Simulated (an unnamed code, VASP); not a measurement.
## Cross-check of NaBi between VASP and the unnamed code

Aim: how closely do two programs agree when they are given the same cell, functional and k mesh? The cell is taken from a series of runs on this material, whose earlier steps may have relaxed, scaled, displaced or heated it; both programs get it as it stands.

Program: the unnamed code. Level of theory: plane waves, with VASP 6.6.1 beside it; LDA. Results are calculated unless marked as measured.

## Step 1: The structure

Symmetry: P4/mmm, No. 123, tetragonal system. The conventional cell has a = 3.381 Å, b = 3.381 Å, c = 4.841 Å, α = 90.00°, β = 90.00°, γ = 90.00°. Nearest to Na lie 4 Na at 3.38 Å and 8 Bi at 3.40 Å. Nearest to Bi lie 4 Bi at 3.38 Å and 8 Na at 3.40 Å. Farther neighbours are not listed.

Structure file:

```cif
data_structure
_symmetry_space_group_name_H-M 'P 1'
_symmetry_Int_Tables_number 1
_cell_length_a 3.3814
_cell_length_b 3.3814
_cell_length_c 4.8413
_cell_angle_alpha 90.000
_cell_angle_beta 90.000
_cell_angle_gamma 90.000
_cell_volume 55.36
loop_
_atom_site_label
_atom_site_type_symbol
_atom_site_fract_x
_atom_site_fract_y
_atom_site_fract_z
_atom_site_occupancy
Na1 Na 0.50000 0.50000 0.50000 1
Bi2 Bi 0.00000 0.00000 0.00000 1
```

## Step 2: unnamed code: relaxation of cell and atoms, LDA

The unnamed code runs on its default PAW (the set named soft_2) files.

The relaxed volume is the usual yardstick between codes: in a stiff, nearly cubic crystal its relative difference is about their pressure difference at one cell divided by the bulk modulus.

File input.yaml:

```yaml
crystal:
  lattice:
    - [3.3814033219, 0.0, 0.0]
    - [0.0, 3.3814033219, 0.0]
    - [0.0, 0.0, 4.8413209225]
  atoms:
    - { symbol: Na, position: [0.5, 0.5, 0.5] }
    - { symbol: Bi, position: [0.0, 0.0, 0.0] }
kpoints:
  mp_grid: { grid: [8, 8, 6] }
hamiltonian:
  xc: lda
scf:
  occupations: { method: methfessel_paxton, width: 0.2 }
output:
  forces: true
  stress: true
  eigenvalues: true
relax:
  adjacent_minimum: "off"
  f_tol: 0.001
  max_steps: 60
  cell: { stress_tol: 0.01 }
```

The run is started by

```console
> dft run input.yaml --threads 4 --pin off --max-ram 10240MiB --backend cpu --events-out ev --progress --plain --runs-dir out
```

Numbers of over 12 decimals in the logs are rounded to 6 here.

The program printed:

```text
Engine: dft, aarch64-unknown-linux-gnu
Pseudopotentials: kind: paw
Pseudopotential: Na, paw, valence charge 9, recommended cutoff 420 eV (normal), Na.paw
Pseudopotential: Bi, paw, valence charge 15, recommended cutoff 420 eV (normal), Bi.paw
Functional definition: SPW92
  exchange = slater_x
  correlation = pw_c
Crystal: 2 atoms, lattice volume = 55.355 Å³
Basis set: ecut = 420 eV, 1065 PW (Γ)
Bands: 16, of which v1, the nominal top of the filled ones, is band 12 counted from 1 (11 counted from 0)
Symmetry: 16 space group operations
Space group: P4/mmm (ITA 123), of the structure as read, at distance tolerance 3.8e-5 Å
k-points: 60 of 384
Non-local potential: Na, projectors of the file, l = 0: 3, l = 1: 2, l = 2: 1
Non-local potential: Bi, projectors of the file, l = 0: 2, l = 1: 2, l = 2: 2, l = 3: 2
PAW form: soft (Blöchl's): semilocal exchange-correlation on the pseudo side does not see the compensation charge
PAW frozen core: Na, regenerated for the run's functional, and the local potential with it (the file was generated under x = pbe(κ = 0.804, μ = 0.219515), c = pbe(β = 0.066725))
PAW frozen core: Bi, regenerated for the run's functional, and the local potential with it (the file was generated under x = pbe(κ = 0.804, μ = 0.219515), c = pbe(β = 0.066725))
PAW one-centre angular grid: Na, 110 points (default); XC on 64 Gauss nodes
PAW one-centre angular grid: Bi, 590 points (default); XC on 64 Gauss nodes
Initial density: superposition of atomic densities (neutral atoms: chi_scale 0, normalization atom), corrected by the library's trained network
Initial wavefunctions: pseudopotential atomic-orbital guess
Functional: x = slater, c = lda
SCF iter   1: F=—  HF=-13553.173137 eV  |F-HF|=—  |Δ(HF+E_count)|=         —  Δρ=6.80e-3  dr2=3.06e-2  ethr=1.77e-3  ⟨swp⟩=5.0  Hψ=4314  notcnv=0
preconditioner: auto → Kerker (q_TF=auto, 2.374 Å⁻¹)  [metal: Δε(μ)=0.032 eV  Ē_g=9.403 eV  σ=0.200 eV  W_gap=0.14  n_scr=14 (ndim 8)  ℏωp=12.2 eV  f_vac=0.000  D(μ)=1.06/eV (n_scr^D=6)]
SCF iter   2: F=—  HF=-13553.163470 eV  |F-HF|=—  |Δ(HF+E_count)|=   9.67e-3  S|Δr|=    0.00e0  Δρ=3.36e-3  dr2=1.27e-2  ethr=1.28e-4  ⟨swp⟩=1.2  Hψ=1585  notcnv=0
SCF iter   3: F=—  HF=-13553.159575 eV  |F-HF|=—  |Δ(HF+E_count)|=   3.90e-3  S|Δr|=    0.00e0  Δρ=1.01e-3  dr2=2.12e-3  ethr=5.29e-5  ⟨swp⟩=1.9  Hψ=1052  notcnv=0
SCF iter   4: F=—  HF=-13553.158904 eV  |F-HF|=—  |Δ(HF+E_count)|=   6.70e-4  S|Δr|=    0.00e0  Δρ=3.87e-4  dr2=2.43e-4  ethr=8.85e-6  ⟨swp⟩=2.0  Hψ=1082  notcnv=0
SCF iter   5: F=—  HF=-13553.158838 eV  |F-HF|=—  |Δ(HF+E_count)|=   6.60e-5  S|Δr|=    0.00e0  Δρ=1.52e-4  dr2=2.73e-5  ethr=1.01e-6  ⟨swp⟩=1.9  Hψ=1056  notcnv=0
SCF iter   6: F=—  HF=-13553.158831 eV  |F-HF|=—  |Δ(HF+E_count)|=   6.99e-6  S|Δr|=    0.00e0  Δρ=3.68e-5  dr2=1.14e-6  ethr=1.14e-7  ⟨swp⟩=2.0  Hψ=1067  notcnv=0
SCF iter   7: F=—  HF=-13553.158831 eV  |F-HF|=—  |Δ(HF+E_count)|=   4.79e-8  S|Δr|=    0.00e0  Δρ=1.10e-5  dr2=1.03e-7  ethr=4.74e-9  ⟨swp⟩=2.8  Hψ=1561  notcnv=0
SCF iter   8: F=-13553.158831 eV  HF=-13553.158831 eV  |F-HF|=1.22e-9  |Δ(HF+E_count)|=   2.66e-8  S|Δr|=    0.00e0  Δρ=2.57e-6  dr2=4.90e-9  ethr=4.17e-10  ⟨swp⟩=6.3  Hψ=4090  notcnv=0
SCF 1 converged in 8 iterations: F = -13553.158831 eV  dr2 = 4.90e-9
  greatest PAW one-centre occupation: 0.999 electrons in one spin orbital (limit 2), on the Na atom at site 0 (counted from 0), in its partial waves of l = 0
relax step   1: F+E_penalty+E_count = -13553.15883135 eV  Δ(F+E_penalty+E_count) = +0.000e0 eV  max|allowed force component| = 2.233e-29 eV/Å  Δτ_max = 0.0000 Å  P = -1.441 GPa  Ω = 55.355 Å³  (8 SCF iters, dr2 threshold 1.00e-7 eV, accepted)
[...]
relax step   2: F+E_penalty+E_count = -13553.16961066 eV  Δ(F+E_penalty+E_count) = -1.078e-2 eV  max|allowed force component| = 9.664e-30 eV/Å  Δτ_max = 0.0000 Å  P = -0.305 GPa  Ω = 53.460 Å³  energy of the carried Pulay correction = +1.694e-4 eV  (6 SCF iters, dr2 threshold 2.00e-7 eV, accepted)
[...]
relax step   3: F+E_penalty+E_count = -13553.17051392 eV  Δ(F+E_penalty+E_count) = -9.033e-4 eV  max|allowed force component| = 1.972e-31 eV/Å  Δτ_max = 0.0000 Å  P = +0.031 GPa  Ω = 52.911 Å³  energy of the carried Pulay correction = +2.181e-4 eV  (4 SCF iters, dr2 threshold 2.00e-7 eV, accepted)
[...]
relax step   4: F+E_penalty+E_count = -13553.17058890 eV  Δ(F+E_penalty+E_count) = -7.498e-5 eV  max|allowed force component| = 6.508e-30 eV/Å  Δτ_max = 0.0000 Å  P = +0.021 GPa  Ω = 52.898 Å³  energy of the carried Pulay correction = +2.185e-4 eV  (4 SCF iters, dr2 threshold 1.96e-8 eV, accepted)
[...]
relax step   5: F+E_penalty+E_count = -13553.17059225 eV  Δ(F+E_penalty+E_count) = -3.348e-6 eV  max|allowed force component| = 1.578e-29 eV/Å  Δτ_max = 0.0000 Å  P = +0.000 GPa  Ω = 52.920 Å³  energy of the carried Pulay correction = +2.163e-4 eV  (3 SCF iters, dr2 threshold 3.00e-9 eV, accepted)
[...]
relax step   6: F+E_penalty+E_count = -13553.17036263 eV  Δ(F+E_penalty+E_count) = +2.296e-4 eV  max|allowed force component| = 9.713e-30 eV/Å  Δτ_max = 0.0000 Å  P = +0.002 GPa  Ω = 52.920 Å³  stress off target by 3.01e-3 GPa  SCF on the basis re-selected at this cell (its energy is not comparable with the rows above)  (6 SCF iters)
basis re-selected at this cell: Δ(F+E_penalty+E_count) = +2.296e-4 eV, ΔP = +0.002 GPa vs the last step (what re-selecting the basis moved, of the pressure what is left beyond the Pulay correction that the steps carried, after the strain that the cell walked since its last selection, with what the two solves' SCF thresholds leave and, on support functions, any second-order correction that the steps lacked; it is no measure of the basis error at this ecutwfc). The dense FFT grid was sized anew with the basis: this SCF ran on 24×24×32 points, the steps before it on 24×24×36, so part of this shift can come from that change (see relax.cell in the input reference). [rest of the remark cut]
SCF converged after 6 iterations
Stability not checked: this state was not tested for a lower state beside it, because cold or Methfessel-Paxton smearing, or corrected tetrahedra, fill the levels in a way that the test cannot read (fill_not_monotonic; see scf.lower_state_search)
Free energy (F): -13553.170363 eV
Harris-Foulkes:  -13553.170363 eV  (|F-HF|=7.28e-12)
Internal energy: -13553.169644 eV  (E = F + TS)
E sigma→0 (E₀):  -13553.170183 eV
Entropy (-TS):   -0.000719 eV (-0.359 meV/atom)
Fermi energy:    8.151620 eV
--- Per-component energies (eV) ---
  E_band       = -307.483541
  E_kinetic    = 425.600923
  E_local      = -2711.783974  (includes V_loc(G=0)·N_el)
  E_nonlocal   = 679.328213
  E_hartree    = 911.853779
  E_xc         = -189.128191
  E_vxc        = -194.973017  (∫ρ·V_xc dr)
  E_paw        = -10597.595701  (= ΣΔE_a)
  E_vpaw       = -329.362713  (= ΣTr[D̂ρ^β])
  E_aug_tail   = -0.000535  (compensation charges beyond the density's cutoff)
  E_ewald      = -2071.580163
  E_core_change = 0.136005  (= ΣΔE_core)
  E_smearing   = -0.000719  (= −TS)
  E_closure    = -0.000000  (closes the sum)
  Σ components = -13553.170363   (vs F -13553.170363, Δ=0.00e0)
--- Forces (eV/Å), atoms counted from 1 ---
  atom   1  Na     0.00000000     0.00000000     0.00000000
  atom   2  Bi    -0.00000000    -0.00000000     0.00000000
  max |Σ_I F_I| component: 1.85e-29 eV/Å
--- Stress (GPa, compression-positive) ---
        0.003006       0.000000       0.000000
        0.000000       0.003006       0.000000
        0.000000       0.000000       0.000552
  P = ⅓ Tr σ = 0.0022 GPa (0.022 kbar)
--- Band table (eV; the first three rows and the last of 60) ---
  k-point 0: bands = [... 8 lower, -14.1417, -4.0470, 6.1532, 8.7471, 11.2681, 11.2681, 14.6952, 15.1082]
  k-point 1: bands = [... 8 lower, -14.1415, -3.9933, 5.2209, 10.1645, 11.3148, 11.3148, 14.8075, 15.2562]
  k-point 2: bands = [... 8 lower, -14.1411, -3.8799, 4.1500, 11.4130, 11.4130, 12.6801, 15.0712, 15.7025]
  k-point 59: bands = [... 8 lower, -14.0789, -0.5241, 5.7191, 5.7191, 7.9408, 11.2785, 11.8029, 11.8029]
--- Relaxed structure (5 steps of the walk, 5 accepted, 1 SCFs on fresh bases) ---
  F+E_penalty+E_count = -13553.17036263 eV   max|allowed force component| = 9.713e-30 eV/Å   (the final SCF, on the basis selected at the relaxed cell)
  cell:  # Å, volume = 52.9204 Å³
    - [3.344574, 0, 0.0]
    - [0, 3.344574, 0.0]
    - [0.0, 0.0, 4.730877]
  atoms:
    - { symbol: Na, position: [0.5, 0.5, 0.5] }
    - { symbol: Bi, position: [0, 0, 0.0] }
```

The job ended after 4 s (4 threads of Arm Neoverse V2, shared host; peak memory 0.37 GiB).

The column dr2 measures how far the density is from self-consistency, as an energy; F and HF (Harris–Foulkes) agree once it is small.

(Part 1 of 2 ends here.)

[Lines on the potential files, build, host, timing and source positions are cut from VASP's logs without a mark.]

[Logs are printed without paths, hosts, clocks, repeated set-up lines and the standing remarks that a program may print on its own settings, such as how far it seeks lower states.]

[Hosts, paths, dates, database ids (printed as entryN), source tags and the programs' standing remarks are cut or masked in the printed files.]

[VASP runs that did not converge can be left out without a line of their own.]
